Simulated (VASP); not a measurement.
The cell holds one Mo (bcc) (111) slab, with vacuum along c, ions free to move until forces fall under 0.03 eV/Å, no reconstruction beyond this cell, dipole correction on.

```
CELL_PARAMETERS angstrom
      4.47461     0.00000     0.00000
     -2.23730     3.87512     0.00000
      0.00000     0.00000    24.20053
ATOMIC_POSITIONS crystal
  Mo 0.00000 0.00000 0.34136
  Mo 0.66667 0.33333 0.37077
  Mo 0.33333 0.66667 0.39979
  Mo 0.00000 0.00000 0.44329
  Mo 0.66667 0.33333 0.47879
  Mo 0.33333 0.66667 0.52121
  Mo 0.00000 0.00000 0.55671
  Mo 0.66667 0.33333 0.60021
  Mo 0.33333 0.66667 0.62923
  Mo 0.00000 0.00000 0.65864
```

Level of theory: PBE GGA, VASP's PBE PAW potentials (set 64) (plane waves; VASP). Settings: 400 eV cut-off, 7×7×1 Γ-centred mesh, first-order Methfessel-Paxton smearing of 0.10 eV, potentials Mo_sv.

Slab and bulk use different k-meshes, so the surface energy is good to a few per cent at best.

The surface energy comes out as 187 meV/Å² and the work function is 3.95 eV. The band gap (on the k-mesh) comes out as none (metal, semimetal or under 0.01 eV).

Measured: work function 4.52 eV (computed value off by -0.57 eV), as given by Richard Tran et al., Surface Science (2019), arXiv:1902.07811.

The cell is a thin slab with vacuum, built from Mo (bcc): (111) face.
